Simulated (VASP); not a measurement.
# Sm2CuO4 (I4/mmm) in VASP: single point with PBEsol+U

Aim: the single point of Sm2CuO4 with PBEsol+U.

All numbers are computed with VASP 6.6.1; they aren't measurements. Logs are shortened: lines on timing, memory, paths and dates and some standing lists are left out, and cuts for length are marked.

## Step 1: The cell of the first run

Symmetry: I4/mmm, No. 139, tetragonal system. The conventional cell has a = 3.907 Å, b = 3.907 Å, c = 12.008 Å, α = 90.00°, β = 90.00°, γ = 90.00°. Within 3.0 Å of Sm (site symmetry 4mm) lie 8 O at 2.29 to 2.66 Å. Within 2.6 Å of Cu (site symmetry 4/mmm) lie 4 O at 1.95 Å. O (site symmetry -4m2) has 4 Sm at 2.29 Å and 6 O at 2.76 to 3.00 Å within 3.1 Å. Within 2.8 Å of O (site symmetry mmm) lie 2 Cu at 1.95 Å and 4 Sm at 2.66 Å and 4 O at 2.76 Å.

## Step 2: Single point, PBEsol+U, collinear spin, ferrimagnetic start

Input file INCAR:

```
SYSTEM = Sm2CuO4
PREC     = Accurate       ! precision mode
ENCUT    = 520            ! plane-wave cutoff, eV
EDIFF    = 1E-6           ! SCF threshold, eV
ISMEAR   = 0              ! smearing method
SIGMA    = 0.1            ! smearing width, eV
LREAL    = .FALSE.        ! projectors in reciprocal space
LASPH    = .TRUE.         ! aspherical terms in the spheres
NELM     = 150            ! most SCF steps
ALGO     = Normal         ! electronic algorithm
ISIF     = 2              ! what is computed and relaxed
LWAVE    = .FALSE.        ! write WAVECAR
LCHARG   = .TRUE.         ! write CHGCAR
ISPIN    = 2              ! spin polarisation
MAGMOM   = 5 -5 1 0 0 0 0 ! initial moments
LORBIT   = 11             ! projections on sites
LMAXMIX  = 6              ! l up to which the mixer works
LDAU     = .TRUE.         ! DFT+U
LDAUTYPE = 2            
LDAUL    = 3 2 -1         ! shell
LDAUU    = 6 4 0          ! U, eV
LDAUJ    = 0 0 0        
LDAUPRINT= 1            
GGA      = PS             ! functional
LELF     = .TRUE.         ! ELF
LVHAR    = .TRUE.       
NBANDS   = 46             ! bands
```

Input file KPOINTS:

```
Automatic mesh
0
G
  6 6 6
  0 0 0
```

Input file POSCAR:

```
Sm2CuO4
1.0
   -1.9535813964      1.9535813964      6.0038194785
    1.9535813964     -1.9535813964      6.0038194785
    1.9535813964      1.9535813964     -6.0038194785
Sm Cu O
2 1 4
Direct
    0.6497454900      0.6497454900      0.0000000000
    0.3502545100      0.3502545100      0.0000000000
    0.0000000000      0.0000000000      0.0000000000
    0.7500000000      0.2500000000      0.5000000000
    0.2500000000      0.7500000000      0.5000000000
    0.5000000000      0.0000000000      0.5000000000
    0.0000000000      0.5000000000      0.5000000000
```

Potentials or basis: VASP PAW PBE potentials, release 64 (Sm, Cu, O).

Started as:

```sh
cat potpaw_PBE.64/Sm/POTCAR potpaw_PBE.64/Cu/POTCAR potpaw_PBE.64/O/POTCAR > POTCAR
mpirun -np 1 vasp_std > vasp.out
```

OUTCAR:

```text
SYSTEM = Sm2CuO4
   PREC = Accurate
   ENCUT = 520
   EDIFF = 1E-6
   ISMEAR = 0
   LREAL = .FALSE.
   LASPH = .TRUE.
   NELM = 150
   ISIF = 2
   ISPIN = 2
   LORBIT = 11
   GGA = PS

 ion  position               nearest neighbor table
   1  0.650  0.650  0.000-   5 2.29   4 2.29   4 2.29   5 2.29   6 2.66   7 2.66   6 2.66   7 2.66

   2  0.350  0.350  0.000-   4 2.29   5 2.29   5 2.29   4 2.29   7 2.66   6 2.66   6 2.66   7 2.66

   3  0.000  0.000  0.000-   6 1.95   7 1.95   7 1.95   6 1.95
   4  0.750  0.250  0.500-   2 2.29   1 2.29   2 2.29   1 2.29
   5  0.250  0.750  0.500-   2 2.29   1 2.29   2 2.29   1 2.29
   6  0.500  0.000  0.500-   3 1.95   3 1.95   2 2.66   1 2.66   2 2.66   1 2.66
   7  0.000  0.500  0.500-   3 1.95   3 1.95   1 2.66   2 2.66   2 2.66   1 2.66

  LATTYP: Found a body centered tetragonal cell.
 ALAT       =     3.9071627928
 C/A-ratio  =     3.0732374344

  Lattice vectors:

 A1 = (  -1.9535813964,   1.9535813964,   6.0038194785)
 A2 = (   1.9535813964,  -1.9535813964,   6.0038194785)
 A3 = (   1.9535813964,   1.9535813964,  -6.0038194785)

Analysis of symmetry for initial positions (statically):
=====================================================================
 Subroutine PRICEL returns:
 Original cell was already a primitive cell.

 Routine SETGRP: Setting up the symmetry group for a
 body centered tetragonal supercell.

 Subroutine GETGRP returns: Found 16 space group operations
 (whereof 16 operations were pure point group operations)
 out of a pool of 16 trial point group operations.

The static configuration has the point symmetry D_4h.

Analysis of symmetry for dynamics (positions and initial velocities):
=====================================================================
 Subroutine PRICEL returns:
 Original cell was already a primitive cell.

 Routine SETGRP: Setting up the symmetry group for a
 body centered tetragonal supercell.

 Subroutine GETGRP returns: Found 16 space group operations
 (whereof 16 operations were pure point group operations)
 out of a pool of 16 trial point group operations.

The dynamic configuration has the point symmetry D_4h.

Analysis of structural, dynamic, and magnetic symmetry:
=====================================================================
 Subroutine PRICEL returns:
 Original cell was already a primitive cell.

 Routine SETGRP: Setting up the symmetry group for a
 body centered tetragonal supercell.

 Subroutine GETGRP returns: Found  8 space group operations
 (whereof  8 operations were pure point group operations)
 out of a pool of 16 trial point group operations.

The overall configuration has the point symmetry C_4v.

 Subroutine INISYM returns: Found  8 space group operations
 (whereof  8 operations are pure point group operations),
 and found     1 'primitive' translations

----------------------------------------------------------------------------------------

                                     Primitive cell

  volume of cell :      91.6538

  direct lattice vectors                    reciprocal lattice vectors
    -1.953581396  1.953581396  6.003819478     0.000000000  0.255940193  0.083280319
     1.953581396 -1.953581396  6.003819478     0.255940193  0.000000000  0.083280319
     1.953581396  1.953581396 -6.003819478     0.255940193  0.255940193  0.000000000

  length of vectors
     6.608994543  6.608994543  6.608994543     0.269148647  0.269148647  0.361954092

  position of ions in fractional coordinates (direct lattice)
     0.649745490  0.649745490  0.000000000
     0.350254510  0.350254510  0.000000000
[... 99 lines left out ...]
   NUPDOWN=      -1.0000    fix difference up-down
   EMIN   =  10.00;   EMAX   =-10.00  energy-range for DOS
   EFERMI =   0.00;   METHOD = LEGACY
   ISMEAR =     0;   SIGMA  =   0.10  broadening in eV -4-tet -1-fermi 0-gaus
   EFERMI_NEDOS =   21; number of points for ismear=-14 and -15
   IALGO  =     38    algorithm
   IMIX   =      4    mixing-type and parameters
     AMIX     =   0.40;   BMIX     =  1.00
     AMIX_MAG =   1.60;   BMIX_MAG =  1.00
  volume/ion in A,a.u.               =      13.09        88.36
  Fermi-wavevector in a.u.,A,eV,Ry     =   1.474743  2.786859 29.590844  2.174866
  Thomas-Fermi vector in A             =   2.589477
   LORBIT       =     11    0 simple, 1 ext, 2 COOP (PROOUT), +10 PAW based schemes
 LDA+U is selected, type is set to LDAUTYPE =  2
   angular momentum for each species LDAUL =     3    2   -1
   U (eV)           for each species LDAUU =   6.0  4.0  0.0
   J (eV)           for each species LDAUJ =   0.0  0.0  0.0
   GGA     = PS    functional components
   LHFCALC =     F    Hartree Fock is set to
   AEXX    =    0.0000 exact exchange contribution
   IVDW    =     0    specifies the selected vdW correction
   LEPSILON=     F    determine dielectric tensor
   LRPA    =     F    only Hartree local field effects (RPA)
 spin polarized calculation
 Gauss-broadening in eV      SIGMA  =   0.10
  energy-cutoff  :      520.00
  volume of cell :       91.65
 maximum number of plane-waves:      2494
 NGX is ok and might be reduce to    50
   NGX = 25   NGY = 25   NGZ = 25

 number of electron      67.0000002 magnetization       0.0226741

atom =   1  type =  1  l = 3

 onsite density matrix

spin component  1
[... 99 lines left out ...]
  o =  0.6617  v =  0.0000 -0.0000  0.0000  0.0000  1.0000  0.0000  0.0000  0.0000  0.0000  0.0000      0.0000  0.0000  0.0000  0.0000  0.0000  0.0000  0.0000  0.0000  0.0000  0.0000
  o =  0.9139  v =  0.0000  0.0000  0.0000  0.0000  0.0000  0.0000  0.0000 -0.0000  0.0000 -1.0000      0.0000  0.0000  0.0000  0.0000  0.0000  0.0000  0.0000  0.0000  0.0000  0.0000
  o =  0.9356  v =  0.0000 -0.0000  1.0000 -0.0000 -0.0000  0.0000  0.0000  0.0000  0.0000  0.0000      0.0000  0.0000  0.0000  0.0000  0.0000  0.0000  0.0000  0.0000  0.0000  0.0000
  o =  0.9387  v =  0.0000  0.0000  0.0000  0.0000  0.0000  0.0000  0.0000  1.0000 -0.0000 -0.0000      0.0000  0.0000  0.0000  0.0000  0.0000  0.0000  0.0000  0.0000  0.0000  0.0000
  o =  0.9652  v =  0.0000  0.0031 -0.0000 -1.0000  0.0000  0.0000  0.0000  0.0000  0.0000  0.0000      0.0000  0.0000  0.0000  0.0000  0.0000  0.0000  0.0000  0.0000  0.0000  0.0000
  o =  0.9652  v =  0.0000  1.0000  0.0000  0.0031  0.0000  0.0000  0.0000  0.0000  0.0000  0.0000      0.0000  0.0000  0.0000  0.0000  0.0000  0.0000  0.0000  0.0000  0.0000  0.0000
  o =  0.9663  v =  0.0000  0.0000  0.0000  0.0000  0.0000  0.0000  0.0028 -0.0000 -1.0000 -0.0000      0.0000  0.0000  0.0000  0.0000  0.0000  0.0000  0.0000  0.0000  0.0000  0.0000
  o =  0.9663  v =  0.0000  0.0000  0.0000  0.0000  0.0000  0.0000  1.0000 -0.0000  0.0028  0.0000      0.0000  0.0000  0.0000  0.0000  0.0000  0.0000  0.0000  0.0000  0.0000  0.0000
  o =  0.9733  v =  1.0000  0.0000  0.0000  0.0000  0.0000  0.0000  0.0000  0.0000  0.0000  0.0000      0.0000  0.0000  0.0000  0.0000  0.0000  0.0000  0.0000  0.0000  0.0000  0.0000
  o =  0.9743  v =  0.0000  0.0000  0.0000  0.0000  0.0000  1.0000  0.0000  0.0000  0.0000  0.0000      0.0000  0.0000  0.0000  0.0000  0.0000  0.0000  0.0000  0.0000  0.0000  0.0000

 number of electron      67.0000002 magnetization      -0.3900811

 Free energy of the ion-electron system (eV)
  ---------------------------------------------------
  ext. energy  EPLUGINS =         0.00000000
  ---------------------------------------------------
  free energy    TOTEN  =       -55.95261972 eV

  energy without entropy =      -55.89708840  energy(sigma->0) =      -55.92485406

 E-fermi :   3.2350     XC(G=0): -11.6444

 val. band max:        3.2258437237   @ k =   0.5000   0.5000   0.1667
 cond. band min:       3.2567395349   @ k =  -0.1667   0.5000   0.1667
 fundamental gap:      0.0308958112
 Fermi energy:         3.2349629363

 spin component 1

 k-point     1 :       0.0000    0.0000    0.0000
  band No.  band energies     occupation
      1     -35.5818      1.00000
      2     -33.2968      1.00000
      3     -16.4706      1.00000
      4     -14.9757      1.00000
      5     -14.9757      1.00000
      6     -14.4091      1.00000
[... 2297 lines left out ...]
     44       9.8795      0.00000
     45      10.0563      0.00000

 [... further k-points ...]

 [bands above 45 left out]

------------------------ aborting loop because EDIFF is reached ----------------------------------------

  FORCE on cell =-STRESS in cart. coord.  units (eV):
  Direction    XX          YY          ZZ          XY          YZ          ZX
  --------------------------------------------------------------------------------------
  -------------------------------------------------------------------------------------
  Total       -1.2777165     -1.2777165     -0.3080124      0.0000000      0.0000000      0.0000000
  in kB      -22.3354370    -22.3354370     -5.3842861      0.0000000      0.0000000      0.0000000
  external PRESSURE =     -16.6850534 kB  Pullay stress =       0.0000000 kB

 VOLUME and BASIS-vectors are now :
 -----------------------------------------------------------------------------
  energy-cutoff  :      520.00
  volume of cell :       91.65
      direct lattice vectors                 reciprocal lattice vectors
    -1.953581396  1.953581396  6.003819478     0.000000000  0.255940193  0.083280319
     1.953581396 -1.953581396  6.003819478     0.255940193  0.000000000  0.083280319
     1.953581396  1.953581396 -6.003819478     0.255940193  0.255940193  0.000000000

 POSITION                                       TOTAL-FORCE (eV/Angst)
 -----------------------------------------------------------------------------------
      0.00000      0.00000      7.80191        -0.000000     -0.000000     -0.720305
      0.00000      0.00000      4.20573        -0.000000     -0.000000      0.695887
      0.00000      0.00000      0.00000         0.000000      0.000000      0.001030
     -0.00000      1.95358      3.00191         0.000000      0.000000      0.007793
      1.95358     -0.00000      3.00191         0.000000      0.000000      0.007793
      0.00000      1.95358      0.00000         0.000000      0.000000      0.003901
      1.95358      0.00000      0.00000         0.000000      0.000000      0.003901
 -----------------------------------------------------------------------------------
    total drift:                                0.000001      0.000001      0.005438

  FREE ENERGIE OF THE ION-ELECTRON SYSTEM (eV)
  ---------------------------------------------------
  free  energy   TOTEN  =       -55.9526197200 eV

  energy  without entropy=      -55.8970884037  energy(sigma->0) =      -55.92485406

 total charge

# of ion       s       p       d       f       tot
--------------------------------------------------
    1        2.026   5.669   0.561   5.175  13.430
    2        2.026   5.669   0.561   5.183  13.438
    3        0.381   0.389   9.239   0.000  10.009
    4        1.564   3.457   0.000   0.000   5.021
    5        1.564   3.457   0.000   0.000   5.021
    6        1.555   3.386   0.000   0.000   4.941
    7        1.555   3.386   0.000   0.000   4.941
--------------------------------------------------
tot         10.672  25.412  10.360  10.357  56.802

 magnetization (x)

# of ion       s       p       d       f       tot
--------------------------------------------------
    1       -0.013  -0.081   0.052   5.049   5.007
    2        0.013   0.081  -0.050  -5.057  -5.012
    3       -0.007  -0.010  -0.258   0.000  -0.275
    4        0.000   0.001   0.000   0.000   0.001
    5        0.000   0.001   0.000   0.000   0.001
    6       -0.005  -0.050   0.000   0.000  -0.055
    7       -0.005  -0.050   0.000   0.000  -0.055
--------------------------------------------------
tot         -0.017  -0.106  -0.257  -0.008  -0.387
```

It took 56 min on 1 thread of Intel Xeon Platinum 8375C at 2.90GHz (Ice Lake), shared host; peak memory 0.6 GiB.

Results:

| Item | Value |
| --- | --- |
| Free energy | -55.9526 eV |
| Pressure | -1.7 GPa |
| Largest force | 0.720 eV/Å |
| Net moment | -0.39 μB per cell |
| Site moments | Sm +5.01, -5.01; Cu -0.28; O +0.00, -0.06 (each value once) μB |
| Valence electrons inside the program's atomic spheres | Sm 13.43, 13.44; Cu 10.01; O 5.02, 4.94 (each value once) |

Forces in eV/Å, atoms in the order of the input:
```
Sm   0.000  0.000 -0.720
Sm   0.000  0.000  0.696
Cu   0.000  0.000  0.001
O    0.000  0.000  0.008
O    0.000  0.000  0.008
O    0.000  0.000  0.004
O    0.000  0.000  0.004
```

Levels at points of the mesh, in eV from the Fermi level:
Spin up:
```
           k point  band 31  band 32  band 33  band 34  band 35  band 36
(0.00, 0.00, 0.00)    -1.31    -1.25    -1.25     0.28     0.28     2.75
(0.50, 0.00, 0.00)    -1.20    -0.71    -0.26    -0.02     0.09     3.13
(0.50, 0.50, 0.00)    -1.06    -0.75    -0.13    -0.12     2.51     2.91
(0.50, 0.50, 0.50)    -1.14    -1.14    -1.12     0.19     0.19     3.13
```
Spin down:
| k point | band 30 | band 31 | band 32 | band 33 | band 34 | band 35 | band 36 | band 37 | band 38 | band 39 |
| --- | --- | --- | --- | --- | --- | --- | --- | --- | --- | --- |
| (0.00, 0.00, 0.00) | -1.66 | -1.50 | -1.26 | -1.26 | 0.27 | 0.27 | 2.71 | 3.11 | 4.49 | 5.41 |
| (0.50, 0.00, 0.00) | -1.43 | -1.28 | -1.21 | -0.77 | -0.14 | 0.08 | 3.13 | 4.63 | 5.27 | 5.69 |
| (0.50, 0.50, 0.00) | -1.22 | -1.11 | -0.81 | -0.13 | -0.13 | 1.58 | 2.91 | 3.29 | 4.78 | 6.03 |
| (0.50, 0.50, 0.50) | -1.51 | -1.18 | -1.18 | -1.16 | 0.19 | 0.19 | 3.12 | 3.70 | 5.02 | 5.14 |

Eigenvalues of the final occupation matrices:
```
    site  spin  trace                         eigenvalues
site 1 f     1   5.12  0.04 0.56 0.56 0.99 0.99 0.99 0.99
site 1 f     2   0.07  0.00 0.01 0.01 0.01 0.01 0.01 0.03
site 2 f     1   0.07  0.00 0.01 0.01 0.01 0.01 0.01 0.03
site 2 f     2   5.12  0.04 0.56 0.56 0.99 0.99 0.99 0.99
site 3 d     1   4.50            0.66 0.94 0.97 0.97 0.97
site 3 d     2   4.76            0.91 0.94 0.97 0.97 0.97
```

Caveat: the magnetic or orbital state may not be the lowest; the PAW data sets were made with another functional, which shifts forces and pressure a little; spin-orbit coupling is left out, which moves the levels of the heavy elements. The state reached can hang on the start; a lower one may exist.
